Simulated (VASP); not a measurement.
# Bi2Te3 (Tellurobismuthite): cell size against the level of theory, part 3 of 3

Aim: relax Bi2Te3 (Tellurobismuthite) at several levels and hold each cell against experiment. LASPH is on for some levels and off for others; the table marks which. The start is a cell from a database of measured crystal structures.

VASP 6.6.1, plane waves and PAW; the level of theory is named at each step.

So far. Step 3 (Relaxation with PBEsol): It ends at 33.53 Å³/atom, -1.0 % from the start, with 0.00 GPa left. The conventional cell has a = 4.382 and c = 30.242 Å. Step 4 (Relaxation with PBE): It ends at 36.27 Å³/atom, +7.1 % from the start, with 0.00 GPa left. The conventional cell has a = 4.451 and c = 31.704 Å.

## 6. Relaxation with PBE + D3(BJ)

This step: PBE with D3(BJ); plane waves and PAW (Bi_d, Te) (VASP 6.6.1).

A dispersion term adds the long-range attraction that semilocal functionals lack. D3 with Becke-Johnson damping keeps a finite attraction at short range.

Input file INCAR:

```
SYSTEM = Bi2Te3
PREC = Accurate
ENCUT = 520
EDIFF = 1E-06
NELM = 100
ISMEAR = -1
SIGMA = 0.05
LREAL = .FALSE.
ALGO = Normal
GGA = PE
IVDW = 12
NBANDS = 30
LORBIT = 11
LWAVE = .FALSE.
LCHARG = .FALSE.
KPAR = 4
IBRION = 2
NSW = 60
ISIF = 3
EDIFFG = -0.01
```

Input file POSCAR:

```
Bi2Te3
1.0
   -4.3860000000      0.0000000000      0.0000000000
    2.1930000000     -3.7983874210      0.0000000000
    2.1930000000      1.2661291403     10.1656666667
Bi Te
2 3
Direct
    0.8000000000      0.4000000000      0.2000000000
    0.2000000000      0.6000000000      0.8000000000
    0.0000000000      0.0000000000      0.0000000000
    0.4190000000      0.2095000000      0.6285000000
    0.5810000000      0.7905000000      0.3715000000
```

Input file KPOINTS:

```
Automatic mesh
0
Gamma
7 7 7
0 0 0
```

The projector-augmented-wave data sets are Bi_d and Te (PBE family, release 64).

Command:

```sh
> mpirun -np 4 vasp_std
```

Log:

```text
[... set-up lines as in an earlier step ...]
 entering main loop
       N       E                     dE             d eps       ncg     rms          rms(c)
[... 14 cycles as in an earlier step ...]
   1 F= -.20572165E+02 E0= -.20572075E+02  d E =-.205722E+02
[... from here on, the cycles between the ionic steps are left out ...]
   2 F= -.20573022E+02 E0= -.20572924E+02  d E =-.857465E-03
   3 F= -.20573433E+02 E0= -.20573338E+02  d E =-.126777E-02
   4 F= -.20573433E+02 E0= -.20573338E+02  d E =-.126823E-02
   5 F= -.20573608E+02 E0= -.20573510E+02  d E =-.174385E-03
   6 F= -.20573812E+02 E0= -.20573707E+02  d E =-.378859E-03
   7 F= -.20573866E+02 E0= -.20573761E+02  d E =-.542115E-04
   8 F= -.20573974E+02 E0= -.20573866E+02  d E =-.162012E-03
   9 F= -.20573928E+02 E0= -.20573815E+02  d E =-.115847E-03
  10 F= -.20573998E+02 E0= -.20573888E+02  d E =-.185680E-03
  11 F= -.20574015E+02 E0= -.20573907E+02  d E =-.174695E-04
 trial-energy change:   -0.000017  1 .order   -0.000020   -0.000067    0.000027
 step:   1.4422(harm=  1.4422)  dis= 0.00185  next Energy=   -20.574022 (dE=-0.240E-04)
 reached required accuracy - stopping structural energy minimisation
```

It took 7.1 min on 4 MPI ranks of Intel Xeon Platinum 8259CL at 2.50GHz (Skylake/Cascade Lake), shared host; peak memory 1.9 GiB; 23 min of CPU time.

From OUTCAR (step 6):

```text
 Edisp (eV)   -2.25555

 Edisp (eV)   -2.25502

  Total      -0.03776    -0.03776    -0.03411     0.00000     0.00000    -0.00000
  in kB      -0.35982    -0.35982    -0.32505     0.00000     0.00000    -0.00000
  external pressure =       -0.35 kB  Pullay stress =        0.00 kB

 POSITION                                       TOTAL-FORCE (eV/Angst)
 -----------------------------------------------------------------------------------
     -2.19393     -1.26666      2.02310         0.000000      0.000000     -0.000713
      2.19393     -1.26666      8.06000        -0.000000     -0.000000      0.000713
      0.00000     -2.53333     10.08311         0.000000      0.000000      0.000000
      0.00000     -0.00000      6.32555         0.000000     -0.000000      0.003695
     -0.00000     -2.53333      3.75756        -0.000000      0.000000     -0.003695
 -----------------------------------------------------------------------------------
    total drift:                               -0.000000      0.000000      0.000000

  FREE ENERGIE OF THE ION-ELECTRON SYSTEM (eV)
  ---------------------------------------------------
  free  energy   TOTEN  =       -20.5740152003 eV

  energy  without entropy=      -20.5737981459  energy(sigma->0) =      -20.57390667

[... 2 parts as in an earlier step ...]

[... 2 further parts left out ...]
[key lines of the parts left out:]
E-fermi :   6.4438
```

It ends at 33.62 Å³/atom, -0.7 % from the start, with -0.03 GPa left. The conventional cell has a = 4.388 and c = 30.249 Å. Against plain PBE, the dispersion term moves a by -1.4 % and c by -4.6 %.

## 7. Relaxation with r2SCAN + rVV10

This step: r2SCAN with rVV10; plane waves and PAW (Bi_d, Te) (VASP 6.6.1).

LUSE_VDW switches on a nonlocal correlation term for dispersion.

INCAR: that of step 6 with these lines changed.

```diff
@@ -9,4 +9,8 @@
 ALGO = Normal
-GGA = PE
-IVDW = 12
+METAGGA = R2SCAN
+LUSE_VDW = .TRUE.
+IVDW_NL = 2
+BPARAM = 11.95
+CPARAM = 0.0093
+LASPH = .TRUE.
 NBANDS = 30
```

POSCAR is that of step 6.

KPOINTS is that of step 6.

Command:

```sh
> mpirun -np 4 vasp_std
```

Log:

```text
[banner, memory and clock lines left out]
running    4 mpi-ranks, on    1 nodes
[...]
|                                                                             |
|               ----> ADVICE to this user running VASP <----                  |
|                                                                             |
|     You have switched on vdW-DFT.                                           |
|     This routine was written and supplied by Jiri Klimes. We recommend      |
|     that you carefully read and cite the following publications:            |
|       J. Klimes, D.R. Bowler, A. Michelides                                 |
|          J. Phys.: Cond Matt. 22 022201 (2010)                              |
|       J. Klimes, D.R. Bowler, A. Michelides                                 |
|          Phys. Rev. B. 83, 195131 (2011)                                    |
|     and references therein.                                                 |
|                                                                             |

 [... a notice as in an earlier step ...]

 LDA part: xc-table for (None), standard interpolation
 POSCAR, INCAR and KPOINTS ok, starting setup
[...]
entering main loop
       N       E                     dE             d eps       ncg     rms          rms(c)
Total rVV10 correction in eV:      1.2572566    60.1401921
Total rVV10 correction in eV:      1.2572566    60.1401921
Total rVV10 correction in eV:      1.2572566    60.1401921
Total rVV10 correction in eV:      1.2572566    60.1401921
DAV:   1     0.264406100092E+03    0.26441E+03   -0.22364E+04  2640   0.159E+03
DAV:   2    -0.154551060808E+03   -0.41896E+03   -0.40567E+03  2814   0.401E+02
DAV:   3    -0.201162619946E+03   -0.46612E+02   -0.44566E+02  3426   0.147E+02
DAV:   4    -0.203112603574E+03   -0.19500E+01   -0.19338E+01  3092   0.316E+01
DAV:   5    -0.203199015679E+03   -0.86412E-01   -0.86379E-01  3674   0.667E+00    0.694E+00
Total rVV10 correction in eV:      1.2609563    60.1401923
Total rVV10 correction in eV:      1.2609563    60.1401923
Total rVV10 correction in eV:      1.2609563    60.1401923
Total rVV10 correction in eV:      1.2609563    60.1401923
DAV:   6    -0.193208157737E+03    0.99909E+01   -0.27265E+00  2992   0.196E+01    0.564E+00
Total rVV10 correction in eV:      1.2740066    60.1401923
Total rVV10 correction in eV:      1.2740066    60.1401923
Total rVV10 correction in eV:      1.2740066    60.1401923
Total rVV10 correction in eV:      1.2740066    60.1401923
DAV:   7    -0.193232752012E+03   -0.24594E-01   -0.37919E-01  2978   0.329E+00    0.148E+00
Total rVV10 correction in eV:      1.2752985    60.1401923
Total rVV10 correction in eV:      1.2752985    60.1401923
Total rVV10 correction in eV:      1.2752985    60.1401923
Total rVV10 correction in eV:      1.2752985    60.1401923
[...]
Total rVV10 correction in eV:      1.2779384    60.1401923
Total rVV10 correction in eV:      1.2779384    60.1401923
Total rVV10 correction in eV:      1.2779384    60.1401923
Total rVV10 correction in eV:      1.2779384    60.1401923
DAV:  10    -0.193239182078E+03    0.47943E-04   -0.12881E-03  3028   0.260E-01    0.134E-01
Total rVV10 correction in eV:      1.2780613    60.1401923
Total rVV10 correction in eV:      1.2780613    60.1401923
Total rVV10 correction in eV:      1.2780613    60.1401923
Total rVV10 correction in eV:      1.2780613    60.1401923
DAV:  11    -0.193239213922E+03   -0.31844E-04   -0.13182E-04  3378   0.903E-02    0.426E-02
Total rVV10 correction in eV:      1.2781625    60.1401923
Total rVV10 correction in eV:      1.2781625    60.1401923
Total rVV10 correction in eV:      1.2781625    60.1401923
Total rVV10 correction in eV:      1.2781625    60.1401923
DAV:  12    -0.193239219869E+03   -0.59465E-05   -0.29788E-05  2922   0.358E-02    0.247E-02
Total rVV10 correction in eV:      1.2783587    60.1401923
Total rVV10 correction in eV:      1.2783587    60.1401923
Total rVV10 correction in eV:      1.2783587    60.1401923
Total rVV10 correction in eV:      1.2783587    60.1401923
DAV:  13    -0.193239228890E+03   -0.90213E-05   -0.20494E-05  2818   0.300E-02    0.129E-02
Total rVV10 correction in eV:      1.2783388    60.1401923
Total rVV10 correction in eV:      1.2783388    60.1401923
Total rVV10 correction in eV:      1.2783388    60.1401923
Total rVV10 correction in eV:      1.2783388    60.1401923
DAV:  14    -0.193239228958E+03   -0.68004E-07   -0.12398E-06  1800   0.744E-03
Total rVV10 correction in eV:      1.2783516    60.1401923
Total rVV10 correction in eV:      1.2783516    60.1401923
Total rVV10 correction in eV:      1.2783516    60.1401923
Total rVV10 correction in eV:      1.2783516    60.1401923
Total rVV10 correction in eV:      1.2783437    60.1401923
Total rVV10 correction in eV:      1.2783437    60.1401923
Total rVV10 correction in eV:      1.2783437    60.1401923
Total rVV10 correction in eV:      1.2783437    60.1401923
   1 F= -.19323923E+03 E0= -.19323921E+03  d E =-.193239E+03
[... from here on, the cycles between the ionic steps are left out ...]
   2 F= -.19324879E+03 E0= -.19324877E+03  d E =-.956299E-02
   3 F= -.19324895E+03 E0= -.19324893E+03  d E =-.971919E-02
   4 F= -.19325561E+03 E0= -.19325559E+03  d E =-.666259E-02
   5 F= -.19325637E+03 E0= -.19325634E+03  d E =-.741803E-02
   6 F= -.19325957E+03 E0= -.19325955E+03  d E =-.319973E-02
[...]
trial-energy change:   -0.003200  1 .order   -0.003233   -0.003452   -0.003014
 step:   4.4744(harm=  8.8231)  dis= 0.03676  next Energy=  -193.269979 (dE=-0.136E-01)
[...]
N       E                     dE             d eps       ncg     rms          rms(c)
Total rVV10 correction in eV:      1.2990047    60.1401919
Total rVV10 correction in eV:      1.2990047    60.1401919
Total rVV10 correction in eV:      1.2990047    60.1401919
Total rVV10 correction in eV:      1.2990047    60.1401919
DAV:   1    -0.193259072684E+03    0.49398E-03   -0.77179E+00  3384   0.160E+01    0.907E-01
 hard stop encountered!  aborting job ...
 [... a notice as in an earlier step ...]

 soft stop encountered!  aborting job ...
Total rVV10 correction in eV:      1.3069439    60.1401918
Total rVV10 correction in eV:      1.3069439    60.1401918
Total rVV10 correction in eV:      1.3069439    60.1401918
Total rVV10 correction in eV:      1.3069439    60.1401918
```

Elapsed: 31 min, on 4 MPI ranks.

The run was stopped at its time limit, by a STOPCAR file.

By then 6 ionic steps had been finished.

More ranks or a longer limit would be the way on, or going on from the last geometry.

## 8. Relaxation with optB86b-vdW

This step: optB86b-vdW; plane waves and PAW (Bi_d, Te) (VASP 6.6.1).

optB86b-vdW pairs nonlocal correlation with a less repulsive exchange of B86b form.

INCAR: that of step 7 with these lines changed.

```diff
@@ -9,7 +9,7 @@
 ALGO = Normal
-METAGGA = R2SCAN
+GGA = MK
+AGGAC = 0
 LUSE_VDW = .TRUE.
-IVDW_NL = 2
-BPARAM = 11.95
-CPARAM = 0.0093
+PARAM1 = 0.1234
+PARAM2 = 1
 LASPH = .TRUE.
```

POSCAR is that of step 7.

KPOINTS is that of step 7.

Command:

```sh
> mpirun -np 4 vasp_std
```

Log:

```text
[banner, memory and clock lines left out]
running    4 mpi-ranks, on    1 nodes
[...]
[... a notice as in an earlier step ...]

 [... a notice as in an earlier step ...]

 LDA part: xc-table for (Slater+PW92), standard interpolation
 POSCAR, INCAR and KPOINTS ok, starting setup
[...]
entering main loop
       N       E                     dE             d eps       ncg     rms          rms(c)
DAV:   1     0.448687876568E+03    0.44869E+03   -0.21809E+04  2640   0.154E+03
DAV:   2     0.411072328660E+02   -0.40758E+03   -0.39448E+03  2814   0.390E+02
DAV:   3    -0.464269928243E+01   -0.45750E+02   -0.43687E+02  3396   0.143E+02
DAV:   4    -0.659286206356E+01   -0.19502E+01   -0.19320E+01  3000   0.309E+01
[...]
DAV:  12    -0.642692035837E+01   -0.73919E-05   -0.16433E-05  2682   0.214E-02    0.201E-02
DAV:  13    -0.642692279261E+01   -0.24342E-05   -0.74668E-06  2488   0.151E-02    0.640E-03
DAV:  14    -0.642692294219E+01   -0.14958E-06   -0.50526E-07  1662   0.581E-03
   1 F= -.64269229E+01 E0= -.64268236E+01  d E =-.642692E+01
[... from here on, the cycles between the ionic steps are left out ...]
   2 F= -.64311175E+01 E0= -.64310221E+01  d E =-.419453E-02
   3 F= -.64331785E+01 E0= -.64330818E+01  d E =-.625552E-02
   4 F= -.64340008E+01 E0= -.64338992E+01  d E =-.822319E-03
   5 F= -.64344571E+01 E0= -.64343478E+01  d E =-.127861E-02
   6 F= -.64346387E+01 E0= -.64345298E+01  d E =-.181673E-03
   7 F= -.64350300E+01 E0= -.64349220E+01  d E =-.572897E-03
   8 F= -.64351323E+01 E0= -.64350264E+01  d E =-.675267E-03
   9 F= -.64351993E+01 E0= -.64350925E+01  d E =-.742179E-03
  10 F= -.64354108E+01 E0= -.64353103E+01  d E =-.211563E-03
 trial-energy change:   -0.000212  1 .order   -0.000211   -0.000278   -0.000143
 step:   5.0214(harm=  5.0214)  dis= 0.00744  next Energy=    -6.435486 (dE=-0.287E-03)
 reached required accuracy - stopping structural energy minimisation
```

Elapsed: 26 min, on 4 MPI ranks; peak memory 3.7 GiB.

Parts of OUTCAR (step 8):

```text
  Total       -0.0239638     -0.0239638      0.0348865     -0.0000000     -0.0000000      0.0000000
  in kB       -0.2220767     -0.2220767      0.3233001     -0.0000000     -0.0000000      0.0000000
  external PRESSURE =      -0.0402844 kB  Pullay stress =       0.0000000 kB

 POSITION                                       TOTAL-FORCE (eV/Angst)
 -----------------------------------------------------------------------------------
     -2.20912     -1.27544      2.03611        -0.000000     -0.000000      0.007606
      2.20912     -1.27544      8.19055         0.000000      0.000000     -0.007606
     -0.00000     -0.00000      0.00000        -0.000000      0.000000      0.000000
      0.00000     -0.00000      6.45505         0.000000     -0.000000      0.008402
     -0.00000     -2.55087      3.77161        -0.000000      0.000000     -0.008402
 -----------------------------------------------------------------------------------
    total drift:                                0.000000      0.000000      0.000000

  FREE ENERGIE OF THE ION-ELECTRON SYSTEM (eV)
  ---------------------------------------------------
  free  energy   TOTEN  =        -6.4354108174 eV

  energy  without entropy=       -6.4352098440  energy(sigma->0) =       -6.43531033

[... 2 parts as in an earlier step ...]

[... 2 further parts left out ...]
[key lines of the parts left out:]
E-fermi :   5.9702
```

It ends at 34.58 Å³/atom, +2.1 % from the start, with 0.00 GPa left. The conventional cell has a = 4.418 and c = 30.680 Å.

## 9. Relaxation with PBE + D4

This step: PBE with D4; plane waves and PAW (Bi_d, Te) (VASP 6.6.1).

D4 lets the coefficients depend on atomic charges too.

INCAR: that of step 8 with these lines changed.

```diff
@@ -9,8 +9,4 @@
 ALGO = Normal
-GGA = MK
-AGGAC = 0
-LUSE_VDW = .TRUE.
-PARAM1 = 0.1234
-PARAM2 = 1
-LASPH = .TRUE.
+GGA = PE
+IVDW = 13
 NBANDS = 30
```

POSCAR is that of step 8.

KPOINTS is that of step 8.

Command:

```sh
> mpirun -np 4 vasp_std
```

Log:

```text
[... set-up lines as in an earlier step ...]
 entering main loop
       N       E                     dE             d eps       ncg     rms          rms(c)
[... 14 cycles as in an earlier step ...]
   1 F= -.20790444E+02 E0= -.20790354E+02  d E =-.207904E+02
[... from here on, the cycles between the ionic steps are left out ...]
   2 F= -.20791388E+02 E0= -.20791289E+02  d E =-.944020E-03
   3 F= -.20791946E+02 E0= -.20791851E+02  d E =-.150268E-02
   4 F= -.20791940E+02 E0= -.20791845E+02  d E =-.149610E-02
   5 F= -.20792105E+02 E0= -.20792007E+02  d E =-.164800E-03
   6 F= -.20792307E+02 E0= -.20792203E+02  d E =-.367402E-03
   7 F= -.20792357E+02 E0= -.20792252E+02  d E =-.500357E-04
   8 F= -.20792444E+02 E0= -.20792336E+02  d E =-.136446E-03
   9 F= -.20792296E+02 E0= -.20792181E+02  d E =0.117408E-04
  10 F= -.20792450E+02 E0= -.20792340E+02  d E =-.142247E-03
  11 F= -.20792470E+02 E0= -.20792360E+02  d E =-.203514E-04
  12 F= -.20792492E+02 E0= -.20792382E+02  d E =-.420036E-04
  13 F= -.20792496E+02 E0= -.20792387E+02  d E =-.475737E-05
[...]
trial-energy change:   -0.000005  1 .order   -0.000005   -0.000006   -0.000005
 step:   1.3815(harm=  1.5063)  dis= 0.00097  next Energy=   -20.792505 (dE=-0.131E-04)
 reached required accuracy - stopping structural energy minimisation
```

Run time: 5.8 min. Hardware: 4 MPI ranks; peak memory 1.8 GiB.

From OUTCAR (step 9):

```text
  Edisp (eV):   -2.47548

  Total      -0.02059    -0.02059     0.01160    -0.00000    -0.00000     0.00000
  in kB      -0.19640    -0.19640     0.11068    -0.00000    -0.00000     0.00000
  external pressure =       -0.09 kB  Pullay stress =        0.00 kB

 POSITION                                       TOTAL-FORCE (eV/Angst)
 -----------------------------------------------------------------------------------
     -2.19336     -1.26634      2.02262         0.000000      0.000000     -0.006571
      2.19336     -1.26634      8.05726        -0.000000     -0.000000      0.006571
      0.00000      0.00000      0.00000        -0.000000      0.000000      0.000000
      0.00000     -0.00000      6.32508         0.000000      0.000000     -0.005062
     -0.00000     -2.53267      3.75480        -0.000000     -0.000000      0.005062
 -----------------------------------------------------------------------------------
    total drift:                               -0.000000     -0.000000     -0.000000

  FREE ENERGIE OF THE ION-ELECTRON SYSTEM (eV)
  ---------------------------------------------------
  free  energy   TOTEN  =       -20.7924962749 eV

  energy  without entropy=      -20.7922769254  energy(sigma->0) =      -20.79238660

[... 2 parts as in an earlier step ...]

[... 2 further parts left out ...]
[key lines of the parts left out:]
E-fermi :   6.4538
```

It ends at 33.60 Å³/atom, -0.8 % from the start, with -0.01 GPa left. The conventional cell has a = 4.387 and c = 30.240 Å. Against plain PBE, the dispersion term moves a by -1.5 % and c by -4.6 %.

## 10. The cells as a table

This step: relaxed cells at several levels; plane waves and PAW (VASP 6.6.1).

Derived from the runs above.

Lengths are those of the conventional cell; cost is the wall time of each run, as given at its step, times its ranks, without the set-up around it; LASPH differs between rows, which moves results and costs too. Results by level, by row:

```csv
level,volume (Å³/atom),change from the start (%),a (Å),c (Å),cost (core minutes),LASPH
LDA,32.81,-3.1,4.362,29.87,24.8,off
PBEsol,33.53,-1,4.382,30.24,11.3,off
PBE,36.27,7.1,4.451,31.7,31.8,off
PBE + D3(BJ),33.62,-0.7,4.388,30.25,28.5,off
optB86b-vdW,34.58,2.1,4.418,30.68,105,on
PBE + D4,33.6,-0.8,4.387,30.24,23.1,off
```

## 11. Results

| Property | Result |
| --- | --- |
| volume, LDA | 32.81 Å³/atom |
| volume, PBEsol | 33.53 Å³/atom |
| volume, PBE | 36.27 Å³/atom |
| volume, PBE + D3(BJ) | 33.62 Å³/atom |
| volume, optB86b-vdW | 34.58 Å³/atom |
| volume, PBE + D4 | 33.60 Å³/atom |

For Bi2Te3 (Tellurobismuthite) the levels give volumes between 32.81 Å³/atom (LDA) and 36.27 Å³/atom (PBE), a spread of 10.5 %, while the cost of the finished runs spans a factor of 9.3. Within 1 % of experiment on every length: PBEsol, PBE + D3(BJ), optB86b-vdW and PBE + D4. The nearest, optB86b-vdW, took 9.3 times the core time of PBEsol and lowers the largest miss from 0.84 to 0.72 %. Thermal and zero-point expansion, often some tenths of a per cent in length, bear on this order: with the measured lengths lowered by an assumed 0.4 % the nearest becomes PBE + D3(BJ). The costs hold the number of ionic steps as well as the price of the functional. Adding D3(BJ) to PBE changes the volume by -7.3 % (a by -1.4 % and c by -4.6 %). Adding D4 to PBE changes the volume by -7.4 % (a by -1.5 % and c by -4.6 %). Within 0.02 Å all end in space group R-3m; the runs can't lower the symmetry of the start. Spin-orbit coupling is left out. LASPH is on for some levels and off for others, so differences between them are not the functional's alone. Not obtained: r2SCAN, because the run hit its time limit. Not obtained: r2SCAN + rVV10, because the run hit its time limit. Each is a single relaxation on the plane waves of the start cell, so larger changes of volume carry a basis-set error that was not tested here.

Calculation against experiment:

```
              quantity  measured              LDA           PBEsol              PBE     PBE + D3(BJ)      optB86b-vdW         PBE + D4
lattice constant a (Å)    4.3866   4.362 (-0.6 %)   4.382 (-0.1 %)   4.451 (+1.5 %)   4.388 (+0.0 %)   4.418 (+0.7 %)   4.387 (+0.0 %)
lattice constant c (Å)   30.4978  29.873 (-2.0 %)  30.242 (-0.8 %)  31.704 (+4.0 %)  30.249 (-0.8 %)  30.680 (+0.6 %)  30.240 (-0.8 %)
```

Measured values from pmc:6004008 (2018).

How well it matches: For the lattice constant a, of the levels listed nearest comes PBE + D4 (+0.0 %, good agreement) and farthest PBE (+1.5 %, fair agreement). For the lattice constant c, of the levels listed nearest comes optB86b-vdW (+0.6 %, good agreement) and farthest PBE (+4.0 %, a clear miss). The grades are ours: good and fair within 0.7 and 1.5 % for the lattice constant a and 0.8 and 2 % for the lattice constant c. Zero-point motion and thermal expansion (measured at up to 300 K) are not in the computed lattice constants.

[Lines on the potential files, build, host, timing and source positions are cut from VASP's logs without a mark.]

[Logs are printed without paths, hosts, clocks, repeated set-up lines and the standing remarks that a program may print on its own settings, such as how far it seeks lower states.]

[Hosts, paths, dates, database ids (printed as entryN), source tags and the programs' standing remarks are cut or masked in the printed files.]

[A measured line is paired with the nearest computed mode of its activity, which favours agreement.]

[In band tables of VASP the shares of atoms and orbitals are scaled to a sum of 1 inside the atoms' spheres.]
